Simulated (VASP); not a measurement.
**Lattice of KNi2S2, functional by functional**

Aim: relax KNi2S2 at several levels of theory and compare the cells. The starting structure is a measured crystal structure from the Crystallography Open Database. The first relaxation on each setting starts from this cell expanded by 3 % in volume.

Method: Kohn-Sham DFT with plane waves and PAW; PBEsol, LDA, PBE, PBEsol + D3(BJ) and r2SCAN, in VASP 6.6.1.

## Step 1: Set-up

The structure is tetragonal, space group I4/mmm (No. 139). Conventional cell: a = 3.791 Å, b = 3.791 Å, c = 12.829 Å, α = 90.00°, β = 90.00°, γ = 90.00°. Nearest to Ni lie 4 S at 2.36 Å. Nearest to K lie 8 S at 3.23 Å. Nearest to S lie 4 Ni at 2.36 Å and 4 K at 3.23 Å. Farther neighbours and most contacts between anions are not listed.

As a file:

```
Ni K S
1.0
    -3.79100    0.00000    0.00000
     0.00000    3.79100    0.00000
     1.89550   -1.89550   -6.41450
Ni K S
2 1 2
Direct
  0.25000 0.75000 0.50000
  0.75000 0.25000 0.50000
  0.00000 0.00000 0.00000
  0.36000 0.36000 0.72000
  0.64000 0.64000 0.28000
```

## Step 2: Relaxation with PBEsol

PBEsol restores the gradient expansion of exchange and is tuned for the cells of solids. This run starts from the cell of an earlier relaxation, which isn't shown; the restart sets up the plane waves anew.

File INCAR:

```
SYSTEM = KNi2S2
PREC = Accurate
ENCUT = 450
EDIFF = 1E-06
NELM = 100
ISMEAR = 1
SIGMA = 0.15
LREAL = .FALSE.
ALGO = Normal
GGA = PS
NBANDS = 29
ISPIN = 2
MAGMOM = 1 -1 0 0 0
LASPH = .TRUE.
LMAXMIX = 4
LORBIT = 11
LWAVE = .FALSE.
LCHARG = .FALSE.
KPAR = 8
IBRION = 2
NSW = 50
ISIF = 3
EDIFFG = -0.006
```

File POSCAR:

```
KNi2S2
1.0
   -3.7430201097      0.0000000000      0.0000000000
    0.0000000000      3.7430201097      0.0000000000
    1.8715100548     -1.8715100548     -6.1366438327
Ni K S
2 1 2
Direct
    0.2500000000      0.7500000000      0.5000000000
    0.7500000000      0.2500000000      0.5000000000
    0.0000000000      0.0000000000      0.0000000000
    0.3480446445      0.3480446445      0.6960892890
    0.6519553555      0.6519553555      0.3039107110
```

File KPOINTS:

```
Automatic mesh
0
Gamma
8 8 8
0 0 0
```

The projector-augmented-wave data sets are Ni, K_sv and S (PBE family, release 64).

Run with:

```sh
$ mpirun -np 8 vasp_std
```

What it wrote:

```text
[banner, memory and clock lines left out]
running    8 mpi-ranks, on    1 nodes
 distrk:  each k-point on    1 cores,    8 groups
 distr:  one band on    1 cores,    1 groups

 POSCAR found type information on POSCAR NiK S
 POSCAR found :  3 types and       5 ions
|                                                                             |
|           W    W    AA    RRRRR   N    N  II  N    N   GGGG   !!!           |
|           W    W   A  A   R    R  NN   N  II  NN   N  G    G  !!!           |
|           W    W  A    A  R    R  N N  N  II  N N  N  G       !!!           |
|           W WW W  AAAAAA  RRRRR   N  N N  II  N  N N  G  GGG   !            |
|           WW  WW  A    A  R   R   N   NN  II  N   NN  G    G                |
|           W    W  A    A  R    R  N    N  II  N    N   GGGG   !!!           |
|                                                                             |
|     For optimal performance we recommend to set                             |
|       NCORE = 2 up to number-of-cores-per-socket                            |
|     NCORE specifies how many cores store one orbital (NPAR=cpu/NCORE).      |
|     This setting can greatly improve the performance of VASP for DFT.       |
|     The default, NCORE=1 might be grossly inefficient on modern             |
|     multi-core architectures or massively parallel machines. Do your        |
|     Unfortunately you need to use the default for GW and RPA                |
|     calculations (for HF NCORE is supported but not extensively tested      |
|     yet).                                                                   |
|                                                                             |

|                                                                             |
|               ----> ADVICE to this user running VASP <----                  |
|                                                                             |
|     You enforced a specific xc type in the INCAR file but a different       |
|     [... a line on the potential file left out ...]
|     I HOPE YOU KNOW WHAT YOU ARE DOING!                                     |
|                                                                             |

 LDA part: xc-table for (Slater+PW92), standard interpolation
 POSCAR, INCAR and KPOINTS ok, starting setup
 FFT: planning ... GRIDC
 FFT: planning ... GRID_SOFT
 FFT: planning ... GRID
 WAVECAR not read
 entering main loop
       N       E                     dE             d eps       ncg     rms          rms(c)
DAV:   1     0.305630002708E+03    0.30563E+03   -0.16894E+04  6844   0.136E+03
DAV:   2     0.134632312396E+01   -0.30428E+03   -0.29180E+03  6994   0.335E+02
DAV:   3    -0.268916907063E+02   -0.28238E+02   -0.27724E+02  8341   0.113E+02
DAV:   4    -0.279997519464E+02   -0.11081E+01   -0.10998E+01 11024   0.216E+01
DAV:   5    -0.280358869455E+02   -0.36135E-01   -0.36118E-01 10072   0.305E+00    0.203E+01
DAV:   6    -0.312540816610E+02   -0.32182E+01   -0.53015E+01  8482   0.101E+02    0.256E+01
DAV:   7    -0.254199209250E+02    0.58342E+01   -0.15839E+01  8357   0.782E+01    0.722E+00
DAV:   8    -0.255623157356E+02   -0.14239E+00   -0.30695E+00 10599   0.161E+01    0.362E+00
DAV:   9    -0.254864563289E+02    0.75859E-01   -0.34933E-01 10454   0.750E+00    0.117E+00
DAV:  10    -0.254860103394E+02    0.44599E-03   -0.32583E-02  9836   0.132E+00    0.794E-01
DAV:  11    -0.254854161476E+02    0.59419E-03   -0.35599E-03 11012   0.546E-01    0.432E-01
DAV:  12    -0.254852381553E+02    0.17799E-03   -0.21498E-03 10552   0.644E-01    0.115E-01
DAV:  13    -0.254852871243E+02   -0.48969E-04   -0.49008E-04  8949   0.192E-01    0.346E-02
DAV:  14    -0.254852945258E+02   -0.74015E-05   -0.28178E-05  8526   0.572E-02    0.167E-02
DAV:  15    -0.254852963598E+02   -0.18340E-05   -0.10593E-05  9056   0.359E-02    0.591E-03
DAV:  16    -0.254852965028E+02   -0.14296E-06   -0.10587E-06  5302   0.104E-02
   1 F= -.25485297E+02 E0= -.25484888E+02  d E =-.254853E+02  mag=     0.0000
 curvature:   0.00 expect dE= 0.000E+00 dE for cont linesearch  0.000E+00
 trial: gam= 0.00000 g(F)=  0.378E-05 g(S)=  0.250E-05 ort = 0.000E+00 (trialstep = 0.100E+01)
 search vector abs. value=  0.629E-05
 bond charge predicted
       N       E                     dE             d eps       ncg     rms          rms(c)
DAV:   1    -0.254853250143E+02   -0.28655E-04   -0.49273E-04  9188   0.221E-01    0.411E-02
DAV:   2    -0.254853301176E+02   -0.51033E-05   -0.27708E-04  8846   0.253E-01    0.404E-02
DAV:   3    -0.254853034061E+02    0.26711E-04   -0.92647E-05  8794   0.162E-01    0.984E-03
DAV:   4    -0.254853027098E+02    0.69630E-06   -0.11019E-05  8880   0.190E-02    0.623E-03
DAV:   5    -0.254853028044E+02   -0.94573E-07   -0.94275E-07  4955   0.151E-02
   2 F= -.25485303E+02 E0= -.25484906E+02  d E =-.630164E-05  mag=    -0.0000
 trial-energy change:   -0.000006  1 .order   -0.000004   -0.000006   -0.000003
 step:   1.6805(harm=  1.6805)  dis= 0.00051  next Energy=   -25.485302 (dE=-0.528E-05)
 reached required accuracy - stopping structural energy minimisation
```

Wall time 92 s (8 MPI ranks of AMD EPYC 7R43, shared host); peak memory 2.7 GiB.

The logs omit lines about the potential files and the build; timing stands in the text.

Parts of OUTCAR (step 2):

```text
ion  position               nearest neighbor table
   1  0.250  0.750  0.500-   4 2.22   5 2.22   4 2.22   5 2.22   2 2.65   2 2.65   2 2.65   2 2.65

  LATTYP: Found a body centered tetragonal cell.
 ALAT       =     3.7430201097
 C/A-ratio  =     3.2789798894

 Subroutine GETGRP returns: Found 16 space group operations
 (whereof 16 operations were pure point group operations)

The static configuration has the point symmetry D_4h.

 Found     59 irreducible k-points:

   k-points           NKPTS =     59   k-points in BZ     NKDIM =     59   number of bands    NBANDS=     29

   dimension x,y,z NGX =    28 NGY =   28 NGZ =   48
   dimension x,y,z NGXF=    56 NGYF=   56 NGZF=   96

   ENCUT  =  450.0 eV  33.07 Ry    5.75 a.u.   6.47  6.47 11.56*2*pi/ulx,y,z

   NELECT =      41.0000    total number of electrons

 k-points in reciprocal lattice and weights: Automatic mesh
   0.00000000  0.00000000  0.00000000       0.002
   0.12500000  0.00000000  0.00000000       0.016
   0.25000000  0.00000000  0.00000000       0.016
   0.37500000  0.00000000  0.00000000       0.016
   0.50000000  0.00000000  0.00000000       0.008
   0.12500000  0.12500000  0.00000000       0.016
   0.25000000  0.12500000  0.00000000       0.031
   0.37500000  0.12500000  0.00000000       0.031
   0.50000000  0.12500000  0.00000000       0.031
[...]
0.12500000  0.12500000  0.37500000       0.008
   0.00000000  0.00000000  0.50000000       0.002

 average (electrostatic) potential at core
       1 -85.6557       2 -85.6557       3 -31.8071       4 -86.8374       5 -86.8374

 E-fermi :   5.6300

 spin component 1
 k-point     1 :       0.0000    0.0000    0.0000
  band No.  band energies     occupation
    ...
     15       3.9737      1.00000
     16       4.3103      1.00000
     17       4.5368      1.00000
     18       4.5368      1.00000
     19       5.0274      1.00000
     20       6.4858     -0.00000
     21       6.5058     -0.00000
     22       6.5058     -0.00000
     23       7.7637     -0.00000
     24       8.8941      0.00000
    ...

 k-point     2 :       0.1250    0.0000    0.0000
  band No.  band energies     occupation
    ...
     15       3.9688      1.00000
     16       4.2193      1.00000
     17       4.3224      1.00000
     18       4.4125      1.00000
     19       5.1349      1.00002
     20       6.0591     -0.00020
     21       6.3910     -0.00000
     22       6.4557     -0.00000
     23       8.2873     -0.00000
     24       9.3312      0.00000
    ...

 k-point     3 :       0.2500    0.0000    0.0000
  band No.  band energies     occupation
    ...
     16       3.9721      1.00000
     17       4.0447      1.00000
     18       4.1310      1.00000
     19       5.3693      1.01692
     20       5.6150      0.58433
     21       6.1506     -0.00001
     22       6.3261     -0.00000
     23       9.0542      0.00000
     24       9.6175      0.00000
     25       9.9779      0.00000
    ...

 k-point     4 :       0.3750    0.0000    0.0000
  band No.  band energies     occupation
    ...
     15       3.6533      1.00000
     16       3.7618      1.00000
     17       3.8034      1.00000
     18       3.8806      1.00000
     19       5.5131      0.98456
     20       5.6489      0.39422
     21       5.8848     -0.01860
     22       6.1563     -0.00000
     23       9.2946      0.00000
     24       9.6672      0.00000
    ...

 k-point     5 :       0.5000    0.0000    0.0000
  band No.  band energies     occupation
    ...
     15       3.4296      1.00000
     16       3.4320      1.00000
     17       3.7377      1.00000
     18       3.8103      1.00000
     19       5.6157      0.58000
     20       5.6855      0.20918
     21       5.8480     -0.02968
     22       6.0100     -0.00100
     23       9.0555      0.00000
     24       9.9231      0.00000
    ...

 k-point     6 :       0.1250    0.1250    0.0000
  band No.  band energies     occupation
    ...
     15       3.9561      1.00000
     16       4.1492      1.00000
     17       4.2068      1.00000
     18       4.2510      1.00000
     19       5.1458      1.00002
     20       6.0225     -0.00068
     21       6.0510     -0.00026
     22       6.2910     -0.00000
     23       8.8434      0.00000
     24       9.6699      0.00000
    ...

  Total        0.0042295      0.0042295      0.0181340      0.0000000     -0.0000000      0.0000000
  in kB        0.0788341      0.0788341      0.3380045      0.0000000     -0.0000000      0.0000000
  external PRESSURE =       0.1652243 kB  Pullay stress =       0.0000000 kB

  energy-cutoff  :      450.00
  volume of cell :       85.96
      direct lattice vectors                 reciprocal lattice vectors
    -3.742609105  0.000000000 -0.000000000    -0.267193279 -0.000000000 -0.081477239
     0.000000000  3.742609105 -0.000000000     0.000000000  0.267193279 -0.081477239
     1.871304553 -1.871304553 -6.136683130     0.000000000 -0.000000000 -0.162954479

 POSITION                                       TOTAL-FORCE (eV/Angst)
 -----------------------------------------------------------------------------------
     -0.00000      1.87130     -3.06834        -0.000000     -0.000000     -0.000000
     -1.87130      0.00000     -3.06834         0.000000     -0.000000      0.000000
     -3.74261      3.74261     -0.00000        -0.000000      0.000000      0.000000
     -0.00000      0.00000     -4.27198        -0.000000      0.000000     -0.005559
     -1.87130      1.87130     -1.86470         0.000000     -0.000000      0.005559
 -----------------------------------------------------------------------------------
    total drift:                               -0.000000      0.000000      0.000000

  FREE ENERGIE OF THE ION-ELECTRON SYSTEM (eV)
  ---------------------------------------------------
  free  energy   TOTEN  =       -25.4853028044 eV

  energy  without entropy=      -25.4841109849  energy(sigma->0) =      -25.48490553

 reached required accuracy - stopping structural energy minimisation

 total charge
# of ion       s       p       d       tot
------------------------------------------
    1        0.440   0.557   8.467   9.464
    2        0.440   0.557   8.467   9.464
    3        1.959   5.564   0.045   7.568
    4        1.317   2.344   0.000   3.661
    5        1.317   2.344   0.000   3.661
--------------------------------------------------
tot          5.472  11.366  16.980  33.818

 magnetization (x)
# of ion       s       p       d       tot
------------------------------------------
    1       -0.000  -0.000  -0.000  -0.000
    2        0.000   0.000   0.000   0.000
    3        0.000   0.000   0.000   0.000
    4        0.000   0.000   0.000   0.000
    5        0.000   0.000   0.000   0.000
--------------------------------------------------
tot          0.000   0.000   0.000   0.000

[... 1 further part left out ...]
```

CONTCAR:

```
KNi2S2
   1.00000000000000
    -3.7426091053654331    0.0000000000000000   -0.0000000000000002
     0.0000000000000000    3.7426091053654331   -0.0000000000000002
     1.8713045526327219   -1.8713045526327219   -6.1366831301895575
  Ni              K               S
     2     1     2
Direct
     0.2500000000000000    0.7500000000000000    0.5000000000000000
     0.7500000000000000    0.2500000000000000    0.5000000000000000
     1.0000000000000000    1.0000000000000000    0.0000000000000000
     0.3480692553521354    0.3480692553521354    0.6961385107042708
     0.6519307446478646    0.6519307446478646    0.3038614892957293
```

The moments of the start collapse, so the state is non-magnetic; other starts or orders were not tried. The PAW data sets were made with PBE, which is usual practice but a small mismatch for other functionals. The run keeps the 16 symmetry operations of its start, so it cannot find a distortion of lower symmetry.

With PBEsol the relaxed cell holds 17.191 Å³ an atom, -6.76 % against the measured cell, with a = 3.743 Å and c = 12.273 Å.

## Step 3: Relaxation with LDA

LDA, the lowest rung, knows the local density alone. This run starts from the cell of an earlier relaxation, which isn't shown; the restart sets up the plane waves anew.

INCAR: that of step 2 with these lines changed.

```diff
@@ -9,3 +9,3 @@
 ALGO = Normal
-GGA = PS
+GGA = CA
 NBANDS = 29
```

File POSCAR:

```
KNi2S2
1.0
   -3.6929198167      0.0000000000      0.0000000000
    0.0000000000      3.6929198167      0.0000000000
    1.8464599083     -1.8464599083     -6.0147532028
Ni K S
2 1 2
Direct
    0.2500000000      0.7500000000      0.5000000000
    0.7500000000      0.2500000000      0.5000000000
    0.0000000000      0.0000000000      0.0000000000
    0.3497712382      0.3497712382      0.6995424764
    0.6502287618      0.6502287618      0.3004575236
```

KPOINTS is that of step 2.

The projector-augmented-wave data sets are Ni, K_sv and S (LDA family, release 64).

Run with:

```sh
$ mpirun -np 8 vasp_std
```

What it wrote:

```text
[banner, memory and clock lines left out]
running    8 mpi-ranks, on    1 nodes
[...]
[... a notice as in an earlier step ...]

 LDA part: xc-table for (Slater(with rela. corr.)+CA(PZ))
 , standard interpolation
 POSCAR, INCAR and KPOINTS ok, starting setup
[...]
entering main loop
       N       E                     dE             d eps       ncg     rms          rms(c)
DAV:   1     0.312500575286E+03    0.31250E+03   -0.16934E+04  6844   0.139E+03
DAV:   2     0.102013673321E+01   -0.31148E+03   -0.29849E+03  6924   0.350E+02
DAV:   3    -0.283544448236E+02   -0.29375E+02   -0.28818E+02  8168   0.117E+02
DAV:   4    -0.296145097884E+02   -0.12601E+01   -0.12507E+01 11111   0.230E+01
[...]
DAV:  13    -0.272802974895E+02   -0.10805E-04   -0.10816E-04  9640   0.120E-01    0.286E-02
DAV:  14    -0.272802994154E+02   -0.19259E-05   -0.99824E-06  9547   0.396E-02    0.104E-02
DAV:  15    -0.272802992674E+02    0.14796E-06   -0.18017E-06  6976   0.204E-02
[...]
4 F= -.27280305E+02 E0= -.27280420E+02  d E =-.553519E-05  mag=    -0.0000
   5 F= -.27280304E+02 E0= -.27280418E+02  d E =-.428943E-05  mag=    -0.0000
   6 F= -.27280304E+02 E0= -.27280418E+02  d E =-.504519E-05  mag=     0.0000
   7 F= -.27280305E+02 E0= -.27280422E+02  d E =-.566960E-05  mag=     0.0000
   8 F= -.27280297E+02 E0= -.27280414E+02  d E =0.819740E-05  mag=     0.0000
   9 F= -.27280301E+02 E0= -.27280415E+02  d E =0.368870E-05  mag=    -0.0000
  10 F= -.27280303E+02 E0= -.27280417E+02  d E =0.182850E-05  mag=    -0.0000
  11 F= -.27280304E+02 E0= -.27280418E+02  d E =0.984707E-06  mag=    -0.0000
  12 F= -.27280304E+02 E0= -.27280419E+02  d E =0.642412E-06  mag=    -0.0000
  13 F= -.27280305E+02 E0= -.27280422E+02  d E =0.141802E-06  mag=    -0.0000
  14 F= -.27280304E+02 E0= -.27280417E+02  d E =0.524325E-06  mag=     0.0000
  15 F= -.27280304E+02 E0= -.27280420E+02  d E =0.527582E-06  mag=    -0.0000
  16 F= -.27280304E+02 E0= -.27280419E+02  d E =0.569623E-06  mag=     0.0000
  17 F= -.27280304E+02 E0= -.27280419E+02  d E =0.562801E-06  mag=    -0.0000
  18 F= -.27280307E+02 E0= -.27280423E+02  d E =-.289765E-05  mag=    -0.0000
  19 F= -.27280311E+02 E0= -.27280434E+02  d E =-.710533E-05  mag=    -0.0000
[...]
reached required accuracy - stopping structural energy minimisation
```

Elapsed: 4.9 min, on 8 MPI ranks; peak memory 2.5 GiB; 39 min of CPU time.

OUTCAR, selected parts (step 3):

```text
  Total       -0.0002730     -0.0002730     -0.0102271      0.0000000      0.0000000     -0.0000000
  in kB       -0.0053373     -0.0053373     -0.1999114      0.0000000      0.0000000     -0.0000000
  external PRESSURE =      -0.0701953 kB  Pullay stress =       0.0000000 kB

 POSITION                                       TOTAL-FORCE (eV/Angst)
 -----------------------------------------------------------------------------------
     -0.00000      1.84618     -3.00597         0.000000     -0.000000      0.000000
     -1.84618      0.00000     -3.00597        -0.000000     -0.000000     -0.000000
     -3.69237      0.00000      0.00000         0.000000      0.000000      0.000000
     -0.00000      0.00000     -4.20612        -0.000000      0.000000     -0.001887
     -1.84618      1.84618     -1.80582         0.000000     -0.000000      0.001887
 -----------------------------------------------------------------------------------
    total drift:                               -0.000000      0.000000     -0.000000

  FREE ENERGIE OF THE ION-ELECTRON SYSTEM (eV)
  ---------------------------------------------------
  free  energy   TOTEN  =       -27.2803114795 eV

  energy  without entropy=      -27.2806779625  energy(sigma->0) =      -27.28043364

[... 3 parts as in an earlier step ...]

[... 2 further parts left out ...]
[key lines of the parts left out:]
E-fermi :   5.9309
```

Logs of long relaxations may skip ionic steps without a mark.

With LDA the relaxed cell holds 16.393 Å³ an atom, -11.09 % against the measured cell, with a = 3.692 Å and c = 12.024 Å. That is -4.65 % from PBEsol.

(Part 1 of 2 ends here.)

[Lines on the potential files, build, host, timing and source positions are cut from VASP's logs without a mark.]

[Logs are printed without paths, hosts, clocks, repeated set-up lines and the standing remarks that a program may print on its own settings, such as how far it seeks lower states.]

[Hosts, paths, dates, database ids (printed as entryN), source tags and the programs' standing remarks are cut or masked in the printed files.]
